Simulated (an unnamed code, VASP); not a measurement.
# GaN (P6_3mc) in two plane-wave programs

One calculation is typed for both programs; each brings its own data sets. How far apart do they land? Of the first pair: The structure shown is the start of the unnamed-code relaxation below; VASP solves that cell, so the two are compared at the walk's first step.

Method: plane waves, with VASP 6.6.1 beside it; HSE06 form with 31 % exact exchange, screening 0.20787 1/A, in the unnamed code.

## 1. The starting structure

The structure is hexagonal, space group P6_3mc (No. 186). Conventional cell: a = 3.185 Å, b = 3.185 Å, c = 5.178 Å, α = 90.00°, β = 90.00°, γ = 120.00°. Ga has 4 N at 1.95 Å nearest. Nearest to N lie 4 Ga at 1.95 Å. Farther neighbours and most contacts between anions are not listed.

Coordinates:

```cif
data_structure
_symmetry_space_group_name_H-M 'P 1'
_symmetry_Int_Tables_number 1
_cell_length_a 7.5656
_cell_length_b 7.5656
_cell_length_c 6.0790
_cell_angle_alpha 125.661
_cell_angle_beta 125.661
_cell_angle_gamma 93.619
_cell_volume 181.92
loop_
_atom_site_label
_atom_site_type_symbol
_atom_site_fract_x
_atom_site_fract_y
_atom_site_fract_z
_atom_site_occupancy
Ga1 Ga 0.41611 0.08278 0.00000 1
Ga2 Ga 0.41611 0.58278 0.50000 1
Ga3 Ga 0.91611 0.08278 0.50000 1
Ga4 Ga 0.91611 0.58278 0.00000 1
Ga5 Ga 0.33278 0.16611 0.50000 1
Ga6 Ga 0.33278 0.66611 0.00000 1
Ga7 Ga 0.83278 0.16611 0.00000 1
Ga8 Ga 0.83278 0.66611 0.50000 1
N9 N 0.10472 0.27139 0.50000 1
N10 N 0.10472 0.77139 0.00000 1
N11 N 0.60472 0.27139 0.00000 1
N12 N 0.60472 0.77139 0.50000 1
N13 N 0.02139 0.35472 0.00000 1
N14 N 0.02139 0.85472 0.50000 1
N15 N 0.52139 0.35472 0.50000 1
N16 N 0.52139 0.85472 0.00000 1
```

## 2. The unnamed code: relaxation, HSE06 form with 31 % exact exchange, screening 0.20787 1/A

The unnamed code runs on its default PAW (the set named soft_2) files.

The two programs are compared at the cell with which this relaxation starts, whose forces are those of its first step.

input.yaml

```yaml
crystal:
  lattice:
    - [-4.776917459382, 2.757954581071, 5.17806031]
    - [4.776917459382, -2.757954581071, 5.17806031]
    - [1.592305819382, 2.757954580357, -5.17806031]
  atoms:
    - { symbol: Ga, position: [0.41611, 0.082776, 0.0] }
    - { symbol: Ga, position: [0.41611, 0.582776, 0.5] }
    - { symbol: Ga, position: [0.91611, 0.082776, 0.5] }
    - { symbol: Ga, position: [0.91611, 0.582776, 0.0] }
    - { symbol: Ga, position: [0.332776, 0.16611, 0.5] }
    - { symbol: Ga, position: [0.332776, 0.66611, 0.0] }
    - { symbol: Ga, position: [0.832776, 0.16611, 0.0] }
    - { symbol: Ga, position: [0.832776, 0.66611, 0.5] }
    - { symbol: "N", position: [0.104724, 0.27139, 0.5] }
    - { symbol: "N", position: [0.104724, 0.77139, 0.0] }
    - { symbol: "N", position: [0.604724, 0.27139, 0.0] }
    - { symbol: "N", position: [0.604724, 0.77139, 0.5] }
    - { symbol: "N", position: [0.02139, 0.354724, 0.0] }
    - { symbol: "N", position: [0.02139, 0.854724, 0.5] }
    - { symbol: "N", position: [0.52139, 0.354724, 0.5] }
    - { symbol: "N", position: [0.52139, 0.854724, 0.0] }
basis:
  ecutwfc: 420.0
  ecutrho_ratio: 4
  xc_grid: 2
  fft_grid_basis: typed
  precision: f64
kpoints:
  mp_grid: { grid: [2, 2, 2] }
hamiltonian:
  xc:
    exchange: pbe
    correlation: pbe
    exx: { coeff: 0.31, omega: 0.2078698737088 }
  pseudopotentials: { kind: paw }
scf:
  max_iter: 60
  occupations: { method: fixed }
relax:
  f_tol: 0.02
  max_steps: 40
  escape_saddle: false
output:
  forces: true
checkpoint:
  write: "../host.hrelax.run"
  compress: false
  write_wavefunctions: true
  write_every: 100000
```

Run with:

```sh
> dft run input.yaml --threads 10 --pin off --max-ram 65945MiB --backend cuda --events-out ev --progress --plain --runs-dir out
```

Numbers of over 12 decimals in the logs are rounded to 6 here.

The program printed:

```text
Engine: dft, x86_64-unknown-linux-gnu
Pseudopotentials: kind: paw
Pseudopotential: Ga, paw, valence charge 13, recommended cutoff 420 eV (normal), Ga.paw
Pseudopotential: N, paw, valence charge 5, recommended cutoff 420 eV (normal), N.paw
Functional definition: unnamed
  parameter a_1 = 0.31
  parameter omega_1 = 0.207870/angstrom
  exchange = pbe_x + (-a_1)*pbe_x_sr(omega_1) + a_1*exact_x_sr(omega_1)
  correlation = pbe_c
davidson cushion auto → on  (no smearing: the cushion is to keep the highest requested band from converging to the state above it; pin scf.eigensolver.cushion to override)
device memory: the entry about to start is reckoned to put 6.9 GiB on a device that reports 78.6 GiB free
GPU FFT provider: cuFFT
GPU libraries: cuBLAS 13.8.2, cuFFT 12.4.0, cuSOLVER 12.3.4
Crystal: 16 atoms, lattice volume = 181.916 Å³
Basis set: ecut = 420 eV, 3569 PW (Γ), exchange–correlation on 108×108×90 points (8 copies of the dense FFT grid, shifted against one another)
Bands: 88, of which v1, the nominal top of the filled ones, is band 72 counted from 1 (71 counted from 0)
Symmetry: 16 space group operations
Space group: P63mc (ITA 186), of the structure as read, at distance tolerance 5.7e-5 Å
k-points: 5 of 8
Non-local potential: Ga, projectors of the file, l = 0: 2, l = 1: 2, l = 2: 3, l = 3: 1
Non-local potential: N, projectors of the file, l = 0: 2, l = 1: 2, l = 2: 1
PAW form: soft (Blöchl's): semilocal exchange-correlation on the pseudo side does not see the compensation charge
PAW frozen core: Ga, regenerated for the run's functional, and the local potential with it (the file was generated under x = pbe(κ = 0.804, μ = 0.219515), c = pbe(β = 0.066725))
PAW frozen core: N, regenerated for the run's functional, and the local potential with it (the file was generated under x = pbe(κ = 0.804, μ = 0.219515), c = pbe(β = 0.066725))
PAW one-centre angular grid: Ga, 590 points (default); XC on 64 Gauss nodes
PAW one-centre angular grid: N, 110 points (default); XC on 64 Gauss nodes
Initial density: superposition of atomic densities (neutral atoms: chi_scale 0, normalization atom), corrected by the library's trained network
Initial wavefunctions: pseudopotential atomic-orbital guess
GPU buffer pool allocated for 131220 grid points (all kernels)
GPU transforms: local potential and band sums: pruned to the plane-wave sphere, on 54×54×45
Functional: x = pbe(κ = 0.804, μ = 0.219515), c = pbe(β = 0.066725), warm-up for x = pbe(κ = 0.804, μ = 0.219515) + 0.31 (exact − pbe) at short range (hse, ω = 0.207870 Å⁻¹), c = pbe(β = 0.066725)
SCF iter   1: F=—  HF=-33342.966546 eV  |F-HF|=—  |Δ(HF+E_count)|=         —  Δρ=1.79e-3  dr2=3.83e-3  ethr=1.77e-3  ⟨swp⟩=7.0  Hψ=2043  notcnv=0
preconditioner: auto → none  [insulator: Δε(μ)=1.936 eV  Ē_g=16.624 eV  n_scr=58 (ndim 8)  ℏωp=33.0 eV  f_vac=0.008]
SCF iter   2: F=—  HF=-33342.969380 eV  |F-HF|=—  |Δ(HF+E_count)|=   2.83e-3  Δρ=1.13e-3  dr2=1.30e-3  ethr=2.66e-6  ⟨swp⟩=5.0  Hψ=1671  notcnv=0
SCF iter   3: F=—  HF=-33342.969378 eV  |F-HF|=—  |Δ(HF+E_count)|=   2.46e-6  Δρ=4.48e-4  dr2=1.53e-4  ethr=9.03e-7  ⟨swp⟩=3.0  Hψ=1107  notcnv=0
SCF iter   4: F=—  HF=-33342.969667 eV  |F-HF|=—  |Δ(HF+E_count)|=   2.89e-4  Δρ=1.33e-4  dr2=1.73e-5  ethr=1.07e-7  ⟨swp⟩=4.2  Hψ=1266  notcnv=0  defer=1
SCF iter   5: F=—  HF=-33342.969667 eV  |F-HF|=—  |Δ(HF+E_count)|=   5.99e-7  Δρ=6.41e-5  dr2=3.50e-6  ethr=1.20e-8  ⟨swp⟩=4.0  Hψ=1541  notcnv=0
iter 6 solved again at ethr=1.85e-10 eV; its pass at ethr=2.43e-9 eV (dr2=2.67e-7 eV) is discarded
SCF iter   6: F=—  HF=-33342.969666 eV  |F-HF|=—  |Δ(HF+E_count)|=   1.01e-6  Δρ=2.02e-5  dr2=2.73e-7  ethr=1.85e-10  ⟨swp⟩=2.6  Hψ=2007  notcnv=0
SCF iter   7: F=-33342.969666 eV  HF=-33342.969666 eV  |F-HF|=2.07e-9  |Δ(HF+E_count)|=   7.98e-8  Δρ=2.15e-6  dr2=3.13e-9  ethr=1.85e-10  ⟨swp⟩=3.6  Hψ=1186  notcnv=0
SCF 1 converged in 7 iterations: F = -33342.969666 eV  dr2 = 3.13e-9
  greatest PAW one-centre occupation: 0.995 electrons in one spin orbital (limit 2), on the Ga atom at site 7 (counted from 0), in its partial waves of l = 2
device memory: the entry about to start is reckoned to put 7.7 GiB (of the 7.8 GiB reckoned in all, the device holds 0.1 GiB already) on a device that reports 78.4 GiB free
GPU FFT provider: cuFFT
GPU libraries: cuBLAS 13.8.2, cuFFT 12.4.0, cuSOLVER 12.3.4
Initial density: handed on by an earlier stage of this run
Initial wavefunctions: those handed on with the density
GPU buffer pool allocated for 131220 grid points (all kernels)
GPU transforms: local potential and band sums: pruned to the plane-wave sphere, on 54×54×45
Functional: x = pbe(κ = 0.804, μ = 0.219515) + 0.31 (exact − pbe) at short range (hse, ω = 0.207870 Å⁻¹), c = pbe(β = 0.066725)
[...]
Residual-converged pass: ⟨swp⟩=4.0  Hψ=1275  notcnv=0  max |occ|·‖R‖ = 6.6e-6 eV (tolerance 6.7e-6 eV)  dr2=4.88e-5  dr2_onsite=1.18e-6  max |Δocc| = 0.0e0
  greatest PAW one-centre occupation: 0.996 electrons in one spin orbital (limit 2), on the Ga atom at site 7 (counted from 0), in its partial waves of l = 2
hybrid outer 1: dexx = +1.329e-1 eV, tail = 6.15e-4 eV
GPU FFT provider: cuFFT
GPU libraries: cuBLAS 13.8.2, cuFFT 12.4.0, cuSOLVER 12.3.4
GPU buffer pool allocated for 131220 grid points (all kernels)
GPU transforms: local potential and band sums: pruned to the plane-wave sphere, on 54×54×45
Exchange kernel: α = 0.3100, screened, ω = 0.2079 Å⁻¹, Wigner–Seitz truncation, v(0) = 970.3733 eV·Å³, q-mesh 2×2×2, nearest image of the exchange supercell L = 12.16 Å, pair-density grid 36×40×36, without the augmentation charges, whose exchange is taken in its separable form by FFT convolution over the k-point mesh (the finest that the files' search goes to), smooth part of the exact exchange by density-matrix convolution in up to 1.39 GiB of GPU memory as planned if the GPU has room (build and FFT work areas not counted)
Frozen-core exchange: fock
SCF iter   1: F=—  HF=-33348.228697 eV  |F-HF|=—  |Δ(HF+E_count)|=         —  Δρ=8.54e-5  dr2=1.44e-5  ethr=2.13e-6  ⟨swp⟩=3.4  Hψ=1059  notcnv=0
preconditioner: auto → none  [insulator: Δε(μ)=3.564 eV  Ē_g=20.285 eV  n_scr=58 (ndim 8)  ℏωp=33.0 eV  f_vac=0.013]
SCF iter   2: F=—  HF=-33348.228720 eV  |F-HF|=—  |Δ(HF+E_count)|=   2.32e-5  Δρ=2.45e-5  dr2=6.01e-7  ethr=8.94e-9  ⟨swp⟩=5.4  Hψ=1774  notcnv=0  defer=2
SCF iter   3: F=—  HF=-33348.228721 eV  |F-HF|=—  |Δ(HF+E_count)|=   1.12e-6  Δρ=1.98e-5  dr2=4.45e-7  ethr=3.05e-10  ⟨swp⟩=5.2  Hψ=1466  notcnv=0
SCF iter   4: F=-33348.228721 eV  HF=-33348.228721 eV  |F-HF|=1.32e-8  |Δ(HF+E_count)|=   1.08e-7  Δρ=4.61e-6  dr2=1.27e-8  ethr=2.95e-10  ⟨swp⟩=3.0  Hψ=1148  notcnv=0
SCF 3 converged in 4 iterations: F = -33348.228721 eV  dr2 = 1.27e-8
  Residual-converged pass: ⟨swp⟩=3.0  Hψ=1057  notcnv=0  max |occ|·‖R‖ = 4.9e-6 eV (tolerance 5.0e-6 eV)  dr2=1.27e-8  dr2_onsite=3.49e-9  max |Δocc| = 0.0e0
hybrid outer 2: dexx = +9.495e-6 eV, tail = 3.63e-7 eV, Δε = 6.16e-3 eV (about 1.81e-4 eV left of the loop's levels), ΔF = 6.87e-4 eV/Å (tail 2.78e-4)
relax step   1: F+E_penalty+E_count = -33348.22871924 eV  Δ(F+E_penalty+E_count) = +0.000e0 eV  max|allowed force component| = 1.982e-2 eV/Å  Δτ_max = 0.0000 Å  (17 SCF iters, accepted)
hybrid SCF converged: 2 outer / 10 inner (+7 warm-up), last move |dexx| = 9.49e-6 eV, tail = 3.63e-7 eV
Stability not checked: this state was not tested for a lower state beside it, because the functional holds exact exchange (a hybrid, or Hartree-Fock), whose exchange loop this test does not read (fock_operator; see scf.lower_state_search)
Free energy (F): -33348.228719 eV
Frozen-core exchange: fock
Harris-Foulkes:  -33348.228719 eV  (|F-HF|=1.32e-8)
Internal energy: -33348.228719 eV  (E = F + TS)
E sigma→0 (E₀):  -33348.228719 eV
Fermi energy:    8.726982 eV
--- Per-component energies (eV) ---
  E_band       = -439.152700
  E_kinetic    = 1975.744159
  E_local      = -15624.787607  (includes V_loc(G=0)·N_el)
  E_nonlocal   = 3799.996708
  E_hartree    = 7229.922021
  E_xc         = -780.632005
  E_vxc        = -806.037743  (∫ρ·V_xc dr)
  E_exx        = -616.221184  (= α·E_x^exact, valence–valence)
  E_paw        = -16620.068470  (= ΣΔE_a)
  E_vpaw       = -3011.469939  (= ΣTr[D̂ρ^β])
  E_aug_tail   = 0.000465  (compensation charges beyond the density's cutoff)
  E_ewald      = -12713.003762
  E_core_change = 0.820903  (= ΣΔE_core)
  E_smearing   = -0.000000  (= −TS)
  E_closure    = 0.000052  (closes the sum)
  Σ components = -33348.228719   (vs F -33348.228719, Δ=-7.28e-12)
--- Forces (eV/Å), atoms counted from 1 ---
  atom   1  Ga    -0.00200676     0.00115860    -0.00066255
  atom   2  Ga    -0.00200676     0.00115860    -0.00066255
  atom   3  Ga    -0.00200676     0.00115860    -0.00066255
  atom   4  Ga    -0.00200676     0.00115860    -0.00066255
  atom   5  Ga     0.00200676    -0.00115860    -0.00066255
  atom   6  Ga     0.00200676    -0.00115860    -0.00066255
  atom   7  Ga     0.00200676    -0.00115860    -0.00066255
  atom   8  Ga     0.00200676    -0.00115860    -0.00066255
  atom   9  N     -0.01982262     0.01144459     0.00061475
  atom  10  N     -0.01982262     0.01144459     0.00061475
  atom  11  N     -0.01982262     0.01144459     0.00061475
  atom  12  N     -0.01982262     0.01144459     0.00061475
  atom  13  N      0.01982262    -0.01144459     0.00061475
  atom  14  N      0.01982262    -0.01144459     0.00061475
  atom  15  N      0.01982262    -0.01144459     0.00061475
  atom  16  N      0.01982262    -0.01144459     0.00061475
  max |Σ_I F_I| component: 3.82e-4 eV/Å
--- Band table (eV; the first three rows and the last of 5) ---
  k-point 0: bands = [... 68 lower, 7.6327, 8.7147, 8.7227, 8.7270, 12.2914, 14.7482, 14.7482, 14.7482, ... 4 higher]
  k-point 1: bands = [... 68 lower, 7.3088, 7.3088, 7.3088, 7.3088, 15.7303, 15.7303, 15.7303, 15.7303, ... 4 higher]
  k-point 2: bands = [... 68 lower, 7.7507, 7.7507, 7.9139, 7.9139, 14.8487, 14.8487, 16.3843, 16.3843, ... 4 higher]
  k-point 4: bands = [... 68 lower, 8.1380, 8.1380, 8.1389, 8.1389, 14.7457, 14.7457, 14.7846, 14.7846, ... 4 higher]
  guard bands above this table: 8 of the run's 88 bands. The solve was not asked for them (output.publish_guard_bands: true or output.eigenvalues: true publishes all)
--- Relaxed structure (1 steps of the walk, 1 accepted, 0 SCFs on fresh bases) ---
  F+E_penalty+E_count = -33348.22871924 eV   max|allowed force component| = 1.982e-2 eV/Å
  atoms:
    - { symbol: Ga, position: [0.41611, 0.082776, 0.0] }
    - { symbol: Ga, position: [0.41611, 0.582776, 0.500000] }
    - { symbol: Ga, position: [0.91611, 0.082776, 0.500000] }
    - { symbol: Ga, position: [0.91611, 0.582776, 0.0] }
    - { symbol: Ga, position: [0.332776, 0.16611, 0.5] }
    - { symbol: Ga, position: [0.332776, 0.66611, 0.0] }
    - { symbol: Ga, position: [0.832776, 0.166110, 5.551115123125783e-17] }
    - { symbol: Ga, position: [0.832776, 0.666110, 0.500000] }
    - { symbol: N, position: [0.104724, 0.27139, 0.5] }
    - { symbol: N, position: [0.104724, 0.77139, -5.551115123125783e-17] }
    - { symbol: N, position: [0.604724, 0.271390, 0.0] }
    - { symbol: N, position: [0.604724, 0.771390, 0.500000] }
    - { symbol: N, position: [0.021390, 0.354724, -5.551115123125783e-17] }
    - { symbol: N, position: [0.021390, 0.854724, 0.500000] }
    - { symbol: N, position: [0.52139, 0.354724, 0.5] }
    - { symbol: N, position: [0.52139, 0.854724, -5.551115123125783e-17] }
```

Wall time 3.8 s (1 × NVIDIA H100 80GB HBM3 with 10 threads of AMD EPYC 7R13 (Zen 3), shared host); peak memory 1.5 GiB.

(Continued in part 2 of 2.)

[Lines on the potential files, build, host, timing and source positions are cut from VASP's logs without a mark.]

[Logs are printed without paths, hosts, clocks, repeated set-up lines and the standing remarks that a program may print on its own settings, such as how far it seeks lower states.]

[Hosts, paths, dates, database ids (printed as entryN), source tags and the programs' standing remarks are cut or masked in the printed files.]

[VASP runs that did not converge can be left out without a line of their own.]
